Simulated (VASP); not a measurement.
# Lattice vibrations of MoS2

Wanted: whether MoS2 is dynamically stable, and its vibrational spectrum. The start is a cell from a database of measured crystal structures.

Calculated with VASP 6.6.1; LDA, no spin polarisation; plane waves and PAW (Mo, S).

Most raw output is cut from this account.

The database entry behind the starting cell differs from later determinations by our own check (about 0.3 % long), so it need not match the best structure at ambient conditions.

### Step 1. Set-up

It takes space group P6_3/mmc (No. 194, hexagonal). The conventional cell has a = 3.169 Å, b = 3.169 Å, c = 12.324 Å, α = 90.00°, β = 90.00°, γ = 120.00°. Nearest to Mo lie 6 S at 2.41 Å. Nearest to S lie 3 Mo at 2.41 Å. Farther neighbours and most contacts between anions are not listed.

Coordinates:

```xyz
6
Lattice="3.1690 0.0000 0.0000 -1.5845 2.7444 0.0000 0.0000 0.0000 12.3240" Properties=species:S:1:pos:R:3 pbc="T T T"
Mo    1.5845    0.9148    9.2430
Mo    0.0000    1.8296    3.0810
S     1.5845    0.9148    4.6461
S     0.0000    1.8296   10.8081
S     1.5845    0.9148    1.5159
S     0.0000    1.8296    7.6779
```

### Step 2. Relax the host

Cell and atoms are relaxed first, so that later runs start from this functional's own cell.

Input file INCAR:

```
SYSTEM = MoS2
PREC = Accurate
ENCUT = 350
EDIFF = 1E-06
NELM = 120
ISMEAR = 0
SIGMA = 0.05
LREAL = .FALSE.
ALGO = Normal
GGA = CA
NBANDS = 24
LASPH = .TRUE.
LORBIT = 11
LWAVE = .FALSE.
LCHARG = .FALSE.
KPAR = 4
IBRION = 2
NSW = 40
ISIF = 3
EDIFFG = -0.02
POTIM = 0.4
```

Input file POSCAR:

```
MoS2
1.0
    3.1690000000      0.0000000000      0.0000000000
   -1.5845000000      2.7444345046      0.0000000000
    0.0000000000      0.0000000000     12.3240000000
Mo S
2 4
Direct
    0.6666666667      0.3333333333      0.7500000000
    0.3333333333      0.6666666667      0.2500000000
    0.6666666667      0.3333333333      0.3770000000
    0.3333333333      0.6666666667      0.8770000000
    0.6666666667      0.3333333333      0.1230000000
    0.3333333333      0.6666666667      0.6230000000
```

Input file KPOINTS:

```
Automatic mesh
0
Gamma
7 7 2
0 0 0
```

PAW data sets: Mo and S (LDA family, release 64).

Command:

```bash
> mpirun -np 4 vasp_std
```

The job ended after 32 s (4 MPI ranks of Intel Xeon 6975P-C (Granite Rapids), shared host; peak memory 0.71 GiB; 1.8 min of CPU time).

This run has no spin polarisation, although Mo can carry a moment. The gap is read on the k-mesh alone, so it is an upper bound where the band edges lie off the mesh. The data set Mo keeps the semicore shell frozen, which is cheaper and a little less accurate. The run keeps the 24 symmetry operations of its start, so it cannot find a distortion of lower symmetry.

The steps of the relaxation:

```csv
step,energy less that of the first step (eV),largest force (eV/Å),pressure (GPa),volume (Å³)
1,0.0000,0.4295,-5.55,107.18
2,0.0815,1.2323,9.17,99.68
3,-0.0614,0.1816,-0.30,104.11
4,-0.0614,0.1948,-0.18,104.05
5,-0.0675,0.0757,-0.05,103.53
6,-0.0677,0.0514,-0.02,103.42
7,-0.0684,0.0339,-0.15,103.36
8,-0.0697,0.0179,-0.53,103.20
9,-0.0693,0.1208,-1.26,102.86
10,-0.0700,0.0565,-0.81,103.07
11,-0.0701,0.0542,-0.79,103.03
12,-0.0706,0.0467,-0.72,102.90
13,-0.0713,0.0318,-0.56,102.66
14,-0.0722,0.0014,-0.25,102.17
15,-0.0712,0.0577,0.40,101.19
16,-0.0723,0.0154,-0.06,101.91
```

```csv
"conventional cell, symmetrised",before,after,change
a (Å),3.169,3.125,-1.4 %
b (Å),3.169,3.125,-1.4 %
c (Å),12.324,12.047,-2.2 %
volume (Å³/atom),17.86,16.98,-4.9 %
```

The atoms that moved most (Å, as changes of fractional coordinates times the final cell):

```csv
atom,dx,dy,dz,length
S4,0.000,0.000,0.026,0.026
S3,0.000,0.000,0.026,0.026
S6,0.000,0.000,-0.026,0.026
S5,0.000,0.000,-0.026,0.026
```

The relaxed structure:

```xyz
6
Lattice="3.1253 0.0000 0.0000 -1.5626 2.7066 0.0000 0.0000 0.0000 12.0473" Properties=species:S:1:pos:R:3 pbc="T T T"
Mo    1.5626    0.9022    9.0355
Mo    0.0000    1.8044    3.0118
S     1.5626    0.9022    4.5679
S     0.0000    1.8044   10.5916
S     1.5626    0.9022    1.4557
S     0.0000    1.8044    7.4794
```

Numbers from this step:

- electronic steps: 118
- electrons: 36
- free energy (TOTEN): -48.98 eV
- Fermi energy: 6.570 eV
- pressure: -0.06483 GPa
- metallic: no
- gap on the k-mesh: 0.8740 eV
- least direct gap on the k-mesh: 2.113 eV

The run ended after 16 ionic steps, 0.072 eV below its first step, once forces and stress met EDIFFG = -0.02.

### Step 3. Tight relaxation

Force constants are second derivatives, so residual forces and stress must first be far smaller than in an ordinary relaxation. Mesh or cutoff differ from the step before, as the input shows, which can move the cell too.

Input file INCAR:

```
SYSTEM = MoS2
PREC = Accurate
ENCUT = 350
EDIFF = 1E-08
NELM = 120
ISMEAR = 0
SIGMA = 0.05
LREAL = .FALSE.
ALGO = Fast
GGA = CA
NBANDS = 24
LASPH = .TRUE.
LORBIT = 11
LWAVE = .FALSE.
LCHARG = .FALSE.
KPAR = 4
IBRION = 1
NSW = 30
ISIF = 3
EDIFFG = -0.002
POTIM = 0.4
```

Input file POSCAR:

```
MoS2
1.0
    3.1252922280      0.0000000000      0.0000000000
   -1.5626461140      2.7065824637      0.0000000000
    0.0000000000      0.0000000000     12.0473289633
Mo S
2 4
Direct
    0.6666666667      0.3333333333      0.7500000000
    0.3333333333      0.6666666667      0.2500000000
    0.6666666667      0.3333333333      0.3791645179
    0.3333333333      0.6666666667      0.8791645179
    0.6666666667      0.3333333333      0.1208354821
    0.3333333333      0.6666666667      0.6208354821
```

Input file KPOINTS:

```
Automatic mesh
0
Gamma
10 10 3
0 0 0
```

Command:

```bash
> mpirun -np 4 vasp_std
```

Wall time 29 s (4 MPI ranks); peak memory 0.69 GiB.

Little changed from the start: no atom moved by 0.005 Å and no cell edge by 0.1 %.

Numbers from this step:

| Item | Value |
| --- | --- |
| electronic steps | 73 |
| Fermi energy | 6.567 eV |
| pressure | -0.009656 GPa |
| gap on the k-mesh | 0.7645 eV |
| least direct gap on the k-mesh | 1.959 eV |

The run ended after 8 ionic steps, 0.000 eV below its first step, once forces and stress met EDIFFG = -0.002.

### Step 4. Born charges and dielectric tensor

In a polar insulator long-range dipole fields split longitudinal from transverse optical modes; these two tensors supply that term.

Input file INCAR:

```
SYSTEM = MoS2
PREC = Accurate
ENCUT = 350
EDIFF = 1E-08
NELM = 120
ISMEAR = 0
SIGMA = 0.05
LREAL = .FALSE.
ALGO = Normal
GGA = CA
NBANDS = 24
LASPH = .TRUE.
LWAVE = .FALSE.
LCHARG = .FALSE.
KPAR = 4
LEPSILON = .TRUE.
```

Input file POSCAR:

```
MoS2
1.0
    3.1225548617      0.0000000000      0.0000000000
   -1.5612774308      2.7042118349      0.0000000000
    0.0000000000      0.0000000000     12.0472075054
Mo S
2 4
Direct
    0.6666666667      0.3333333333      0.7500000000
    0.3333333333      0.6666666667      0.2500000000
    0.6666666667      0.3333333333      0.3793064925
    0.3333333333      0.6666666667      0.8793064925
    0.6666666667      0.3333333333      0.1206935075
    0.3333333333      0.6666666667      0.6206935075
```

KPOINTS is that of step 3.

Command:

```bash
> mpirun -np 4 vasp_std
```

Run time: 77 s. Hardware: 4 MPI ranks; peak memory 1.3 GiB.

Energies printed during the response cycles are not total energies of the cell. The dielectric response converges more slowly with the mesh than energies do, so tensor and charges may still move on a finer one.

Numbers from this step:

```yaml
pressure: -0.01258 GPa
gap_on_the_k_mesh: 0.7644 eV
```

Electronic dielectric tensor with local fields:

```
15.28  0.00  0.00
 0.00 15.28  0.00
 0.00  0.00  7.52
```

Born effective charge (e), principal values of the symmetric part by kind of site:

```csv
atom,atoms with these values,low,middle,high,mean
Mo1,2,-1.21,-1.21,-0.84,-1.09
S3,4,0.42,0.61,0.61,0.54
```

In full for Mo1:

```
-1.21  0.00  0.00
 0.00 -1.21  0.00
 0.00  0.00 -0.84
```

### Step 5. Force constants in the supercell

System of this step: MoS2. The cell holds 54 atoms: 18 Mo and 36 S. Cell: a = 9.368 Å, b = 9.368 Å, c = 12.047 Å, α = 90.0°, β = 90.0°, γ = 120.0°. It derives from MoS2.

Each independent atom is moved by 0.015 Å both ways; the forces give the force constants out to half the supercell.

Input file INCAR:

```
SYSTEM = MoS2
PREC = Accurate
ENCUT = 350
EDIFF = 1E-07
NELM = 120
ISMEAR = 0
SIGMA = 0.05
LREAL = Auto
ALGO = Fast
GGA = CA
NBANDS = 200
LASPH = .TRUE.
LWAVE = .FALSE.
LCHARG = .FALSE.
KPAR = 4
IBRION = 6
NSW = 1
NFREE = 2
POTIM = 0.015
ISIF = 0
ADDGRID = .TRUE.
```

Input file POSCAR:

```
MoS2
1.0
    9.3676645851      0.0000000000      0.0000000000
   -4.6838322924      8.1126355047      0.0000000000
    0.0000000000      0.0000000000     12.0472075054
Mo S
18 36
Direct
    0.2222222222      0.1111111111      0.7500000000
    0.2222222222      0.4444444444      0.7500000000
    0.2222222222      0.7777777778      0.7500000000
    0.5555555556      0.1111111111      0.7500000000
    0.5555555556      0.4444444444      0.7500000000
    0.5555555556      0.7777777778      0.7500000000
    0.8888888889      0.1111111111      0.7500000000
    0.8888888889      0.4444444444      0.7500000000
    0.8888888889      0.7777777778      0.7500000000
    0.1111111111      0.2222222222      0.2500000000
    0.1111111111      0.5555555556      0.2500000000
    0.1111111111      0.8888888889      0.2500000000
    0.4444444444      0.2222222222      0.2500000000
    0.4444444444      0.5555555556      0.2500000000
    0.4444444444      0.8888888889      0.2500000000
    0.7777777778      0.2222222222      0.2500000000
    0.7777777778      0.5555555556      0.2500000000
    0.7777777778      0.8888888889      0.2500000000
    0.2222222222      0.1111111111      0.3793064925
    0.2222222222      0.4444444444      0.3793064925
    0.2222222222      0.7777777778      0.3793064925
    0.5555555556      0.1111111111      0.3793064925
    0.5555555556      0.4444444444      0.3793064925
    0.5555555556      0.7777777778      0.3793064925
    0.8888888889      0.1111111111      0.3793064925
    0.8888888889      0.4444444444      0.3793064925
    0.8888888889      0.7777777778      0.3793064925
    0.1111111111      0.2222222222      0.8793064925
    0.1111111111      0.5555555556      0.8793064925
    0.1111111111      0.8888888889      0.8793064925
    0.4444444444      0.2222222222      0.8793064925
    0.4444444444      0.5555555556      0.8793064925
    0.4444444444      0.8888888889      0.8793064925
    0.7777777778      0.2222222222      0.8793064925
    0.7777777778      0.5555555556      0.8793064925
    0.7777777778      0.8888888889      0.8793064925
    0.2222222222      0.1111111111      0.1206935075
    0.2222222222      0.4444444444      0.1206935075
    0.2222222222      0.7777777778      0.1206935075
    0.5555555556      0.1111111111      0.1206935075
    0.5555555556      0.4444444444      0.1206935075
    0.5555555556      0.7777777778      0.1206935075
    0.8888888889      0.1111111111      0.1206935075
    0.8888888889      0.4444444444      0.1206935075
    0.8888888889      0.7777777778      0.1206935075
    0.1111111111      0.2222222222      0.6206935075
    0.1111111111      0.5555555556      0.6206935075
    0.1111111111      0.8888888889      0.6206935075
    0.4444444444      0.2222222222      0.6206935075
    0.4444444444      0.5555555556      0.6206935075
    0.4444444444      0.8888888889      0.6206935075
    0.7777777778      0.2222222222      0.6206935075
    0.7777777778      0.5555555556      0.6206935075
    0.7777777778      0.8888888889      0.6206935075
```

Input file KPOINTS:

```
Automatic mesh
0
Gamma
2 2 2
0 0 0
```

Command:

```bash
> mpirun -np 4 vasp_std
```

The job ended after 20 min (4 MPI ranks; peak memory 5.7 GiB).

The last energy, forces, stress and levels in OUTCAR belong to the last displaced cell, not to the cell of POSCAR.

Numbers from this step:

```
electrons          : 324
lowest frequency   : 4.66e-6 cm⁻¹
highest frequency  : 478.2 cm⁻¹
dynamically stable : yes
zero point energy  : 56.14 meV/atom
heat capacity 300  : 20.70 J/K/mol of atoms
entropy 300        : 20.37 J/K/mol of atoms
```

With the long-range dipole term. The phonon branches at the labelled points (cm⁻¹):

```csv
point,branch 1,branch 2,branch 3,branch 4,branch 15,branch 16,branch 17,branch 18
Γ,0,0,0,39,415,420,474,478
0.47 of the way,96,98,107,114,420,425,437,439
M,162,166,170,181,401,401,419,419
0.47 of the way,175,179,180,184,394,395,414,414
K,187,187,188,188,390,393,407,407
0.47 of the way,124,131,142,148,417,418,418,422
Γ,0,0,0,39,415,420,474,478
0.47 of the way,14,14,21,37,416,419,477,478
A,28,28,28,28,418,418,477,477
0.53 of the way,111,111,122,122,423,423,429,429
L,164,164,175,175,401,401,419,419
0.47 of the way,178,178,180,180,395,395,414,414
H,185,185,191,191,392,392,407,407
0.47 of the way,127,127,145,145,417,417,421,421
A,28,28,28,28,418,418,477,477
jump to L,164,164,175,175,401,401,419,419
0.47 of the way,163,165,172,179,401,401,419,419
M,162,166,170,181,401,401,419,419
jump to K,187,187,188,188,390,393,407,407
0.53 of the way,185,185,190,190,391,393,407,407
H,185,185,191,191,392,392,407,407
```

The phonon density of states has structure finer than the step of the table below, so its rows give means over 20 cm⁻¹, whole bins alone (the curve runs from -16.1 to 504 cm⁻¹). Peaks (cm⁻¹: height): 177.4: 0.0715, 230.8: 0.0757, 316.2: 0.0761, 341.5: 0.136, 362.9: 0.113, 386.9: 0.197, 420.2: 0.183.

Table of phonon density of states by frequency; means over each step:

```csv
frequency (cm⁻¹),phonon density of states (states/cm⁻¹/cell)
0,4.2e-5
20,0.00117
40,0.00502
60,0.0115
80,0.0148
100,0.0179
120,0.0232
140,0.0317
160,0.0550
180,0.0637
200,0.0147
220,0.0362
240,0.0251
260,0
280,6.3e-4
300,0.0431
320,0.0629
340,0.0947
360,0.0750
380,0.112
400,0.0769
420,0.110
440,0.0127
460,0.00983
480,0.00274
```

Heat capacity at constant volume against temperature:

temperature (K), heat capacity at constant volume (J/K/mol of atoms) and a bar:
```
        0        0.0 
       25        0.5 #
       50        2.3 ###
       75        4.8 ######
      100        7.8 ##########
      125       10.7 #############
      150       13.2 ################
      200       16.8 #####################
      225       18.2 ######################
      250       19.2 #######################
      275       20.0 #########################
      300       20.7 #########################
      325       21.3 ##########################
      350       21.7 ###########################
      375       22.1 ###########################
      400       22.4 ###########################
      425       22.7 ############################
      450       22.9 ############################
      475       23.1 ############################
      525       23.4 #############################
      550       23.5 #############################
      575       23.7 #############################
      600       23.8 #############################
      625       23.8 #############################
      650       23.9 #############################
      675       24.0 #############################
      700       24.1 #############################
      725       24.1 ##############################
      750       24.2 ##############################
      775       24.2 ##############################
      800       24.3 ##############################
      850       24.3 ##############################
      875       24.4 ##############################
      900       24.4 ##############################
      925       24.4 ##############################
      950       24.5 ##############################
      975       24.5 ##############################
     1000       24.5 ##############################
```

The vibrational entropy by temperature:

temperature (K), vibrational entropy (J/K/mol of atoms) and a bar:
```
        0        0.0 
       25        0.2 
       75        2.4 #
      100        4.2 ###
      150        8.4 #####
      175       10.6 #######
      200       12.7 ########
      250       16.7 ##########
      275       18.6 ############
      300       20.4 #############
      350       23.6 ###############
      375       25.2 ################
      425       28.0 #################
      450       29.3 ##################
      475       30.5 ###################
      525       32.8 ####################
      550       33.9 #####################
      575       35.0 ######################
      625       37.0 #######################
      650       37.9 ########################
      700       39.7 #########################
      725       40.5 #########################
      750       41.3 ##########################
      800       42.9 ###########################
      825       43.6 ###########################
      850       44.4 ############################
      900       45.8 ############################
      925       46.4 #############################
      975       47.7 ##############################
     1000       48.3 ##############################
```

### Step 6. What came out

```
highest frequency : 478 cm⁻¹
lowest frequency  : 4.7e-6 cm⁻¹
zero point energy : 56.1 meV/atom
heat capacity 300 : 20.7 J/K/mol of atoms
entropy 300       : 20.4 J/K/mol of atoms
```

What this shows: The spectrum reaches 478 cm⁻¹, and its lowest point lies at 0 cm⁻¹. No mode is imaginary, so the structure is a local minimum as far as this supercell can tell. Frequencies between the wave vectors that fit the supercell are interpolated.

[Lines on the potential files, build, host, timing and source positions are cut from VASP's logs without a mark.]

[Logs are printed without paths, hosts, clocks, repeated set-up lines and the standing remarks that a program may print on its own settings, such as how far it seeks lower states.]

[Hosts, paths, dates, database ids (printed as entryN), source tags and the programs' standing remarks are cut or masked in the printed files.]

[Runs that stopped without an error message from VASP are left out.]
